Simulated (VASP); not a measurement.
# C: thermal conductivity by Green and Kubo

C, Fd-3m (no. 227), 216 atoms in the cell. PBE, molecular dynamics; PAW potentials C (PBE set).

Ensemble: NVE; Target temperature (K): 400; Forces from: machine-learned force field; Force field trained on: 24 atoms, 3x3x2 mesh.

## Input

INCAR.step1:
```
ML_LMLFF = True
ML_MODE = run
IBRION = 0
ISYM = 0
ML_OUTBLOCK = 10
TEBEG = 400
TEEND = 400
MDALGO = 3
LANGEVIN_GAMMA = 10
ISIF = 2
NSW = 4000
POTIM = 1.0
RANDOM_SEED = 738359 0 0
```

INCAR.step2:
```
ML_LMLFF = True
ML_MODE = run
IBRION = 0
ISYM = 0
ML_OUTBLOCK = 4
TEBEG = 400
TEEND = 400
MDALGO = 1
ANDERSEN_PROB = 0.0
ISIF = 2
NSW = 60000
POTIM = 1.0
RANDOM_SEED = 738359 0 0
ML_LHEAT = True
```

KPOINTS:
```
k-points
0
Gamma
  1 1 1
```

POSCAR.step1:
```
C
1.0
   10.7002200000      0.0000000000      0.0000000000
    0.0000000000     10.7002200000      0.0000000000
    0.0000000000      0.0000000000     10.7002200000
C
216
Direct
    0.0833333333      0.0833333333      0.0833333333
    0.0833333333      0.0833333333      0.4166666667
    0.0833333333      0.0833333333      0.7500000000
    0.0833333333      0.4166666667      0.0833333333
    0.0833333333      0.4166666667      0.4166666667
    0.0833333333      0.4166666667      0.7500000000
    0.0833333333      0.7500000000      0.0833333333
    0.0833333333      0.7500000000      0.4166666667
    0.0833333333      0.7500000000      0.7500000000
    0.4166666667      0.0833333333      0.0833333333
    0.4166666667      0.0833333333      0.4166666667
    0.4166666667      0.0833333333      0.7500000000
    0.4166666667      0.4166666667      0.0833333333
    0.4166666667      0.4166666667      0.4166666667
    0.4166666667      0.4166666667      0.7500000000
    0.4166666667      0.7500000000      0.0833333333
    0.4166666667      0.7500000000      0.4166666667
    0.4166666667      0.7500000000      0.7500000000
    0.7500000000      0.0833333333      0.0833333333
    0.7500000000      0.0833333333      0.4166666667
    0.7500000000      0.0833333333      0.7500000000
    0.7500000000      0.4166666667      0.0833333333
    0.7500000000      0.4166666667      0.4166666667
    0.7500000000      0.4166666667      0.7500000000
    0.7500000000      0.7500000000      0.0833333333
    0.7500000000      0.7500000000      0.4166666667
    0.7500000000      0.7500000000      0.7500000000
    0.1666666667      0.0000000000      0.1666666667
    0.1666666667      0.0000000000      0.5000000000
    0.1666666667      0.0000000000      0.8333333333
    0.1666666667      0.3333333333      0.1666666667
    0.1666666667      0.3333333333      0.5000000000
    0.1666666667      0.3333333333      0.8333333333
    0.1666666667      0.6666666667      0.1666666667
    0.1666666667      0.6666666667      0.5000000000
    0.1666666667      0.6666666667      0.8333333333
    0.5000000000      0.0000000000      0.1666666667
    0.5000000000      0.0000000000      0.5000000000
    0.5000000000      0.0000000000      0.8333333333
    0.5000000000      0.3333333333      0.1666666667
    0.5000000000      0.3333333333      0.5000000000
    0.5000000000      0.3333333333      0.8333333333
    0.5000000000      0.6666666667      0.1666666667
    0.5000000000      0.6666666667      0.5000000000
    0.5000000000      0.6666666667      0.8333333333
    0.8333333333      0.0000000000      0.1666666667
    0.8333333333      0.0000000000      0.5000000000
    0.8333333333      0.0000000000      0.8333333333
    0.8333333333      0.3333333333      0.1666666667
    0.8333333333      0.3333333333      0.5000000000
    0.8333333333      0.3333333333      0.8333333333
    0.8333333333      0.6666666667      0.1666666667
    0.8333333333      0.6666666667      0.5000000000
    0.8333333333      0.6666666667      0.8333333333
    0.0833333333      0.2500000000      0.2500000000
    0.0833333333      0.2500000000      0.5833333333
    0.0833333333      0.2500000000      0.9166666667
    0.0833333333      0.5833333333      0.2500000000
    0.0833333333      0.5833333333      0.5833333333
    0.0833333333      0.5833333333      0.9166666667
    0.0833333333      0.9166666667      0.2500000000
    0.0833333333      0.9166666667      0.5833333333
    0.0833333333      0.9166666667      0.9166666667
    0.4166666667      0.2500000000      0.2500000000
    0.4166666667      0.2500000000      0.5833333333
    0.4166666667      0.2500000000      0.9166666667
    0.4166666667      0.5833333333      0.2500000000
    0.4166666667      0.5833333333      0.5833333333
    0.4166666667      0.5833333333      0.9166666667
[... 95 lines left out ...]
    0.2500000000      0.2500000000      0.7500000000
    0.2500000000      0.5833333333      0.0833333333
    0.2500000000      0.5833333333      0.4166666667
    0.2500000000      0.5833333333      0.7500000000
    0.2500000000      0.9166666667      0.0833333333
    0.2500000000      0.9166666667      0.4166666667
    0.2500000000      0.9166666667      0.7500000000
    0.5833333333      0.2500000000      0.0833333333
    0.5833333333      0.2500000000      0.4166666667
    0.5833333333      0.2500000000      0.7500000000
    0.5833333333      0.5833333333      0.0833333333
    0.5833333333      0.5833333333      0.4166666667
    0.5833333333      0.5833333333      0.7500000000
    0.5833333333      0.9166666667      0.0833333333
    0.5833333333      0.9166666667      0.4166666667
    0.5833333333      0.9166666667      0.7500000000
    0.9166666667      0.2500000000      0.0833333333
    0.9166666667      0.2500000000      0.4166666667
    0.9166666667      0.2500000000      0.7500000000
    0.9166666667      0.5833333333      0.0833333333
    0.9166666667      0.5833333333      0.4166666667
    0.9166666667      0.5833333333      0.7500000000
    0.9166666667      0.9166666667      0.0833333333
    0.9166666667      0.9166666667      0.4166666667
    0.9166666667      0.9166666667      0.7500000000
    0.0000000000      0.1666666667      0.1666666667
    0.0000000000      0.1666666667      0.5000000000
    0.0000000000      0.1666666667      0.8333333333
    0.0000000000      0.5000000000      0.1666666667
    0.0000000000      0.5000000000      0.5000000000
    0.0000000000      0.5000000000      0.8333333333
    0.0000000000      0.8333333333      0.1666666667
    0.0000000000      0.8333333333      0.5000000000
    0.0000000000      0.8333333333      0.8333333333
    0.3333333333      0.1666666667      0.1666666667
    0.3333333333      0.1666666667      0.5000000000
    0.3333333333      0.1666666667      0.8333333333
    0.3333333333      0.5000000000      0.1666666667
    0.3333333333      0.5000000000      0.5000000000
    0.3333333333      0.5000000000      0.8333333333
    0.3333333333      0.8333333333      0.1666666667
    0.3333333333      0.8333333333      0.5000000000
    0.3333333333      0.8333333333      0.8333333333
    0.6666666667      0.1666666667      0.1666666667
    0.6666666667      0.1666666667      0.5000000000
    0.6666666667      0.1666666667      0.8333333333
    0.6666666667      0.5000000000      0.1666666667
    0.6666666667      0.5000000000      0.5000000000
    0.6666666667      0.5000000000      0.8333333333
    0.6666666667      0.8333333333      0.1666666667
    0.6666666667      0.8333333333      0.5000000000
    0.6666666667      0.8333333333      0.8333333333
```

Commands (each step's output is kept before the next begins):
```
cat potpaw_PBE.64/C/POTCAR > POTCAR
cp ../ML_FF ML_FF
cp INCAR.step1 INCAR
cp POSCAR.step1 POSCAR
mpirun -np 8 vasp_std > vasp.out
cp CONTCAR POSCAR
cp ../ML_FF ML_FF
cp INCAR.step2 INCAR
mpirun -np 8 vasp_std > vasp.out
```

## Result

- Thermal conductivity (W/(m K)): 399.82
- Spread over the three directions (W/(m K)): 278.68
- Mean temperature (K): 393

Running integral:

| Time (fs) | Conductivity (W/(m K)) |
|---|---|
| 0 | 0.00 |
| 1532 | 95.94 |
| 3060 | 174.64 |
| 4592 | 240.36 |
| 6120 | 292.21 |
| 7652 | 333.74 |
| 9180 | 368.64 |
| 10712 | 395.03 |
| 12240 | 407.92 |
| 13772 | 410.90 |

ML_HEAT:
```
NSTEP=         4 QXYZ=  0.26934722E-01 -0.46810127E-01 -0.39438096E-01
 NSTEP=         8 QXYZ=  0.51703685E-01 -0.31523232E-01 -0.34546393E-01
 NSTEP=        12 QXYZ=  0.34312733E-01 -0.28457256E-01 -0.52916831E-01
 NSTEP=        16 QXYZ= -0.13663122E-01 -0.25512482E-01 -0.49897838E-01
 NSTEP=        20 QXYZ= -0.17732269E-01 -0.29838322E-01 -0.33225986E-01
 NSTEP=        24 QXYZ=  0.14853815E-01 -0.33285783E-01 -0.28862525E-01
 NSTEP=        28 QXYZ=  0.15284096E-01 -0.18114959E-01 -0.78257356E-02
 NSTEP=        32 QXYZ=  0.40621318E-02 -0.18798750E-02 -0.69529958E-02
 NSTEP=        36 QXYZ=  0.88025526E-03 -0.75550060E-02 -0.27998766E-01
 NSTEP=        40 QXYZ=  0.44603938E-02 -0.16190800E-01 -0.30080815E-02
 NSTEP=        44 QXYZ=  0.18785510E-01  0.28704252E-01  0.50678163E-01
 NSTEP=        48 QXYZ=  0.12937642E-01  0.49397629E-01  0.45329154E-01
[... further steps ...]
```

Limits: the forces come from a machine-learned force field (ML_FF) trained on 24 atoms, 3x3x2 mesh in a run that isn't shown, not from a calculation at each step; one short run of one cell: the integral has hardly settled, and the value can be off by half or more.

VASP 6.6.1 took 1274 s on 8 cores (Intel Xeon Platinum 8488C (Sapphire Rapids)), a shared host.
